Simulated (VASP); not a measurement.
# HfRu3 (Pm-3m) in VASP: notebook

HfRu3 is run at these levels: PBEsol; tasks: single point, relaxation of volume and atoms at fixed shape.

Everything below comes from runs of VASP 6.6.1. Logs are shortened: lines on timing, memory, paths and dates and some standing lists are left out, and cuts for length are marked.

### Step 1. The cell of the first run

Symmetry: Pm-3m, No. 221, cubic system. The conventional cell has a = 3.904 Å, b = 3.904 Å, c = 3.904 Å, α = 90.00°, β = 90.00°, γ = 90.00°. Within 3.6 Å of Hf (site symmetry m-3m) lie 12 Ru at 2.76 Å. Ru (site symmetry 4/mmm) has 4 Hf at 2.76 Å and 8 Ru at 2.76 Å within 3.6 Å.

### Step 2. Single point, PBEsol

Contents of INCAR:

```
ALGO = Normal ; EDIFF = 1E-6
ENCUT = 520 ; GGA = PS
ISIF = 2 ; ISMEAR = -1
LASPH = T ; LCHARG = F
LREAL = F ; LWAVE = F
NBANDS = 34 ; NELM = 80
PREC = Accurate ; SIGMA = 0.05
```

Contents of KPOINTS:

```
k-points
0
Gamma
  5 5 5
```

Contents of POSCAR:

```
HfRu3
1.0
    3.9038377201      0.0000000000      0.0000000000
    0.0000000000      3.9038377201      0.0000000000
    0.0000000000      0.0000000000      3.9038377201
Hf Ru
1 3
Direct
    0.0000000000      0.0000000000      0.0000000000
    0.5000000000      0.5000000000      0.0000000000
    0.5000000000      0.0000000000      0.5000000000
    0.0000000000      0.5000000000      0.5000000000
```

Potentials or basis: VASP PAW PBE potentials, release 64 (Hf_pv, Ru_pv).

Launch:

```bash
$ cat potpaw_PBE.64/Hf_pv/POTCAR potpaw_PBE.64/Ru_pv/POTCAR > POTCAR
$ mpirun -np 1 vasp_std > vasp.out
```

OUTCAR:

```text
EDIFF = 1E-6
   ENCUT = 520
   GGA = PS
   ISIF = 2
   ISMEAR = -1
   LASPH = T
   LREAL = F
   NELM = 80
   PREC = Accurate

 ion  position               nearest neighbor table
   1  0.000  0.000  0.000-   2 2.76   3 2.76   4 2.76   3 2.76   4 2.76   2 2.76   4 2.76   4 2.76
                             2 2.76   3 2.76   3 2.76   2 2.76
   2  0.500  0.500  0.000-   1 2.76   3 2.76   4 2.76   3 2.76   4 2.76   1 2.76   3 2.76   3 2.76
                             1 2.76   4 2.76   4 2.76   1 2.76
   3  0.500  0.000  0.500-   1 2.76   2 2.76   4 2.76   1 2.76   2 2.76   2 2.76   4 2.76   2 2.76
                             1 2.76   4 2.76   1 2.76   4 2.76
   4  0.000  0.500  0.500-   1 2.76   2 2.76   3 2.76   1 2.76   2 2.76   1 2.76   3 2.76   1 2.76
                             2 2.76   3 2.76   2 2.76   3 2.76

  LATTYP: Found a simple cubic cell.
 ALAT       =     3.9038377201

  Lattice vectors:

 A1 = (   3.9038377201,   0.0000000000,   0.0000000000)
 A2 = (   0.0000000000,   3.9038377201,   0.0000000000)
 A3 = (   0.0000000000,   0.0000000000,   3.9038377201)

Analysis of symmetry for initial positions (statically):
=====================================================================
 Subroutine PRICEL returns:
 Original cell was already a primitive cell.

 Routine SETGRP: Setting up the symmetry group for a
 simple cubic supercell.

 Subroutine GETGRP returns: Found 48 space group operations
 (whereof 48 operations were pure point group operations)
 out of a pool of 48 trial point group operations.

The static configuration has the point symmetry O_h .

Analysis of symmetry for dynamics (positions and initial velocities):
=====================================================================
 Subroutine PRICEL returns:
 Original cell was already a primitive cell.

 Routine SETGRP: Setting up the symmetry group for a
 simple cubic supercell.

 Subroutine GETGRP returns: Found 48 space group operations
 (whereof 48 operations were pure point group operations)
 out of a pool of 48 trial point group operations.

The dynamic configuration has the point symmetry O_h .

 Subroutine INISYM returns: Found 48 space group operations
 (whereof 48 operations are pure point group operations),
 and found     1 'primitive' translations

----------------------------------------------------------------------------------------

                                     Primitive cell

  volume of cell :      59.4943

  direct lattice vectors                    reciprocal lattice vectors
     3.903837720  0.000000000  0.000000000     0.256158189  0.000000000  0.000000000
     0.000000000  3.903837720  0.000000000     0.000000000  0.256158189  0.000000000
     0.000000000  0.000000000  3.903837720     0.000000000  0.000000000  0.256158189

  length of vectors
     3.903837720  3.903837720  3.903837720     0.256158189  0.256158189  0.256158189

  position of ions in fractional coordinates (direct lattice)
     0.000000000  0.000000000  0.000000000
     0.500000000  0.500000000  0.000000000
     0.500000000  0.000000000  0.500000000
     0.000000000  0.500000000  0.500000000

  ion indices of the primitive-cell ions
   primitive index   ion index
                 1           1
                 2           2
                 3           3
                 4           4

----------------------------------------------------------------------------------------

 KPOINTS: k-points

Automatic generation of k-mesh.
 Grid dimensions read from file:
 generate k-points for:    5    5    5

 Generating k-lattice:

  Cartesian coordinates                     Fractional coordinates (reciprocal lattice)
     0.051231638  0.000000000  0.000000000     0.200000000  0.000000000  0.000000000
     0.000000000  0.051231638  0.000000000     0.000000000  0.200000000  0.000000000
     0.000000000  0.000000000  0.051231638     0.000000000  0.000000000  0.200000000

  Length of vectors
     0.051231638  0.051231638  0.051231638

  Shift w.r.t. Gamma in fractional coordinates (k-lattice)
     0.000000000  0.000000000  0.000000000

 Subroutine IBZKPT returns following result:
 ===========================================

 Found     10 irreducible k-points:

 Following reciprocal coordinates:
            Coordinates               Weight
  0.000000  0.000000  0.000000      1.000000
  0.200000  0.000000  0.000000      6.000000
  0.400000  0.000000  0.000000      6.000000
  0.200000  0.200000  0.000000     12.000000
  0.400000  0.200000  0.000000     24.000000
  0.400000  0.400000  0.000000     12.000000
  0.200000  0.200000  0.200000      8.000000
  0.400000  0.200000  0.200000     24.000000
  0.400000  0.400000  0.200000     24.000000
  0.400000  0.400000  0.400000      8.000000
   k-points           NKPTS =     10   k-points in BZ     NKDIM =     10   number of bands    NBANDS=     34
   number of dos      NEDOS =    301   number of ions     NIONS =      4
   total plane-waves  NPLWV =  27000
   dimension x,y,z NGX =    30 NGY =   30 NGZ =   30
   dimension x,y,z NGXF=    60 NGYF=   60 NGZF=   60
   ions per type =               1   3
   NGX,Y,Z   is equivalent  to a cutoff of  12.78, 12.78, 12.78 a.u.
   NGXF,Y,Z  is equivalent  to a cutoff of  25.55, 25.55, 25.55 a.u.
 SYSTEM =  unknown system
   PREC   = accura    normal or accurate (medium, high low for compatibility)
   ISTART =      0    job   : 0-new  1-cont  2-samecut
   ICHARG =      2    charge: 1-file 2-atom 10-const
   ISPIN  =      1    spin polarized calculation?
   LNONCOLLINEAR =      F non collinear calculations
   LSORBIT =      F    spin-orbit coupling
   LASPH  =      T    aspherical Exc in radial PAW
   ENCUT  =  520.0 eV  38.22 Ry    6.18 a.u.   7.26  7.26  7.26*2*pi/ulx,y,z
   NELM   =     80;   NELMIN=  2; NELMDL= -5     # of ELM steps
   EDIFF  = 0.1E-05   stopping-criterion for ELM
   LREAL  =      F    real-space projection
   EDIFFG = 0.1E-04   stopping-criterion for IOM
   NSW    =      0    number of steps for IOM
   IBRION =     -1    ionic relax: 0-MD 1-quasi-New 2-CG
   NFREE  =      0    steps in history (QN), initial steepest desc. (CG)
   ISIF   =      2    stress and relaxation
   ISYM   =      2    0-nonsym 1-usesym 2-fastsym
   POTIM  = 0.5000    time-step for ionic-motion
   TEBEG  =    0.0;   TEEND  =   0.0 temperature during run
   PSTRESS=    0.0 pullay stress
   NELECT =      52.0000    total number of electrons
   NUPDOWN=      -1.0000    fix difference up-down
   EMIN   =  10.00;   EMAX   =-10.00  energy-range for DOS
   EFERMI =   0.00;   METHOD = LEGACY
   ISMEAR =    -1;   SIGMA  =   0.05  broadening in eV -4-tet -1-fermi 0-gaus
   EFERMI_NEDOS =   21; number of points for ismear=-14 and -15
   IALGO  =     38    algorithm
   IMIX   =      4    mixing-type and parameters
     AMIX     =   0.40;   BMIX     =  1.00
     AMIX_MAG =   1.60;   BMIX_MAG =  1.00
  volume/ion in A,a.u.               =      14.87       100.37
  Fermi-wavevector in a.u.,A,eV,Ry     =   1.565252  2.957897 33.334450  2.450013
  Thomas-Fermi vector in A             =   2.667755
   LORBIT       =      0    0 simple, 1 ext, 2 COOP (PROOUT), +10 PAW based schemes
   GGA     = PS    functional components
   LHFCALC =     F    Hartree Fock is set to
   AEXX    =    0.0000 exact exchange contribution
   IVDW    =     0    specifies the selected vdW correction
   LEPSILON=     F    determine dielectric tensor
   LRPA    =     F    only Hartree local field effects (RPA)
 non-spin polarized calculation
  energy-cutoff  :      520.00
  volume of cell :       59.49
 maximum number of plane-waves:      1611
 NGX is ok and might be reduce to    30
   NGX = 15   NGY = 15   NGZ = 15

 number of electron      51.9999985 magnetization

 Free energy of the ion-electron system (eV)
  ---------------------------------------------------
  ext. energy  EPLUGINS =         0.00000000
  ---------------------------------------------------
  free energy    TOTEN  =       -41.70418810 eV

  energy without entropy =      -41.65152039  energy(sigma->0) =      -41.67785425

 E-fermi :  10.0758     XC(G=0): -13.6266

 val. band max:       10.0625693740   @ k =   0.4000   0.4000   0.2000
 cond. band min:      10.1019854640   @ k =   0.2000   0.2000   0.0000
 fundamental gap:      0.0394160901
 Fermi energy:        10.0757810749

 k-point     1 :       0.0000    0.0000    0.0000
  band No.  band energies     occupation
      1     -32.4789      2.00000
      2     -32.4789      2.00000
      3     -32.4789      2.00000
      4     -32.0956      2.00000
      5     -32.0956      2.00000
      6     -32.0956      2.00000
[... 26 lines left out ...]
     33      15.1394      0.00000
     34      16.8933      0.00000

 k-point     2 :       0.2000    0.0000    0.0000
  band No.  band energies     occupation
      1     -32.4495      2.00000
      2     -32.4495      2.00000
      3     -32.4292      2.00000
      4     -32.1063      2.00000
      5     -32.1063      2.00000
      6     -32.0991      2.00000
[... 26 lines left out ...]
     33      14.9497      0.00000
     34      16.7960      0.00000

 k-point     3 :       0.4000    0.0000    0.0000
  band No.  band energies     occupation
      1     -32.3893      2.00000
      2     -32.3893      2.00000
      3     -32.2976      2.00000
      4     -32.1394      2.00000
      5     -32.1394      2.00000
      6     -32.1266      2.00000
[... 26 lines left out ...]
     33      14.0583      0.00000
     34      16.6716      0.00000
[... 186 lines left out ...]
 k-point     9 :       0.4000    0.4000    0.2000
  band No.  band energies     occupation
      1     -32.5522      2.00000
      2     -32.3688      2.00000
      3     -32.2939      2.00000
      4     -32.2850      2.00000
      5     -32.1391      2.00000
      6     -32.0463      2.00000
[... 26 lines left out ...]
     33      14.1627      0.00000
     34      15.2502      0.00000

 k-point    10 :       0.4000    0.4000    0.4000
  band No.  band energies     occupation
      1     -32.6444      2.00000
      2     -32.3772      2.00000
      3     -32.3771      2.00000
      4     -32.3771      2.00000
      5     -32.0177      2.00000
      6     -32.0177      2.00000
[... 26 lines left out ...]
     33      14.4230      0.00000
     34      15.5223      0.00000

------------------------ aborting loop because EDIFF is reached ----------------------------------------

  FORCE on cell =-STRESS in cart. coord.  units (eV):
  Direction    XX          YY          ZZ          XY          YZ          ZX
  --------------------------------------------------------------------------------------
  -------------------------------------------------------------------------------------
  Total       -0.3600984     -0.3600984     -0.3600984      0.0000000      0.0000000     -0.0000000
  in kB       -9.6974280     -9.6974280     -9.6974280      0.0000000      0.0000000     -0.0000000
  external PRESSURE =      -9.6974280 kB  Pullay stress =       0.0000000 kB

 VOLUME and BASIS-vectors are now :
 -----------------------------------------------------------------------------
  energy-cutoff  :      520.00
  volume of cell :       59.49
      direct lattice vectors                 reciprocal lattice vectors
     3.903837720  0.000000000  0.000000000     0.256158189  0.000000000  0.000000000
     0.000000000  3.903837720  0.000000000     0.000000000  0.256158189  0.000000000
     0.000000000  0.000000000  3.903837720     0.000000000  0.000000000  0.256158189

 POSITION                                       TOTAL-FORCE (eV/Angst)
 -----------------------------------------------------------------------------------
      0.00000      0.00000      0.00000         0.000000      0.000000      0.000000
      1.95192      1.95192      0.00000         0.000000      0.000000      0.000000
      1.95192      0.00000      1.95192         0.000000      0.000000      0.000000
      0.00000      1.95192      1.95192         0.000000      0.000000      0.000000
 -----------------------------------------------------------------------------------
    total drift:                                0.000000      0.000000     -0.000000

  FREE ENERGIE OF THE ION-ELECTRON SYSTEM (eV)
  ---------------------------------------------------
  free  energy   TOTEN  =       -41.7041881049 eV

  energy  without entropy=      -41.6515203865  energy(sigma->0) =      -41.67785425
```

Run time: 15 s. Hardware: 1 thread of Intel Xeon 6975P-C (Granite Rapids), shared host; peak memory 0.17 GiB.

Results:

```
Free energy            : -41.7042 eV
Pressure               : -1.0 GPa
Band gap on the k mesh : zero (bands 26 and 27 overlap by 2.63 eV)
```

Caveat: the PAW data sets were made with another functional, which shifts forces and pressure a little; spin-orbit coupling is left out, which moves the levels of the heavy elements.

### Step 3. Relaxation of volume and atoms at fixed shape, PBEsol

This run uses another cell than the first one, of 15.48 Å³/atom.

Contents of INCAR:

```
ALGO     = Normal         # electronic algorithm
EDIFF    = 1E-6           # SCF threshold, eV
EDIFFG   = -0.01          # ionic threshold
ENCUT    = 600            # plane-wave cutoff, eV
GGA      = PS             # functional
IBRION   = 2              # ionic algorithm
ISIF     = 8              # what is computed and relaxed
ISMEAR   = -1             # smearing method
LASPH    = T              # aspherical terms in the spheres
LCHARG   = F              # write CHGCAR
LREAL    = F              # projectors in reciprocal space
LWAVE    = F              # write WAVECAR
NELM     = 60             # most SCF steps
NSW      = 80             # ionic steps
PREC     = Accurate       # precision mode
SIGMA    = 0.05           # smearing width, eV
```

KPOINTS is that of step 2.

Contents of POSCAR:

```
HfRu3
1.0
    3.9557730000      0.0000000000      0.0000000000
    0.0000000000      3.9557730000      0.0000000000
    0.0000000000      0.0000000000      3.9557730000
Hf Ru
1 3
Direct
    0.0000000000      0.0000000000      0.0000000000
    0.5000000000      0.5000000000      0.0000000000
    0.5000000000      0.0000000000      0.5000000000
    0.0000000000      0.5000000000      0.5000000000
```

Potentials or basis: VASP PAW PBE potentials, release 64 (Hf_pv, Ru_pv).

Launch:

```bash
$ cat potpaw_PBE.64/Hf_pv/POTCAR potpaw_PBE.64/Ru_pv/POTCAR > POTCAR
$ mpirun -np 1 vasp_std > vasp.out
```

Run time: 33 s. Hardware: 1 thread of Intel Xeon 6975P-C (Granite Rapids), shared host; peak memory 0.19 GiB.

It converged, with:

```yaml
Free_energy: -41.7083 eV
Relaxed_volume: 14.82 Å³/atom
Relaxed_cell: a = 3.899 Å, b = 3.899 Å, c = 3.899 Å, α = 90.00°, β = 90.00°, γ = 90.00°
Space_group_after_relaxing_to_0.1_Å: Pm-3m (No. 221)
Energy_gained_by_relaxing: 21.8 meV/atom
Ionic_steps: 4
Pressure_after_relaxing: -0.1 GPa
Band_gap_on_the_k_mesh: zero (bands 26 and 27 overlap by 2.65 eV)
```

The path:
```csv
step,energy change (eV),largest force (eV/Å),pressure (GPa),volume (Å³)
1,0.0000,0.0000,-10.18,61.90
2,0.4590,0.0000,33.35,53.50
3,-0.0869,0.0000,-0.41,59.36
4,-0.0870,0.0000,-0.06,59.28
```

Final structure:
```
Hf Ru
1.0
     3.89918    0.00000    0.00000
     0.00000    3.89918    0.00000
     0.00000    0.00000    3.89918
Hf Ru
1 3
Direct
  0.00000 0.00000 0.00000
  0.50000 0.50000 0.00000
  0.50000 0.00000 0.50000
  0.00000 0.50000 0.50000
```

Levels at points of the mesh, in eV from the Fermi level:
| k point | band 21 | band 22 | band 23 | band 24 | band 25 | band 26 | band 27 | band 28 | band 29 | band 30 |
| --- | --- | --- | --- | --- | --- | --- | --- | --- | --- | --- |
| (0.00, 0.00, 0.00) | -1.50 | -1.50 | 0.59 | 0.59 | 1.79 | 2.30 | 2.30 | 2.30 | 4.01 | 4.01 |

Caveat: the PAW data sets were made with another functional, which shifts forces and pressure a little; spin-orbit coupling is left out, which moves the levels of the heavy elements.

The gap in the log of VASP goes by the Fermi energy; the results here count the filled bands.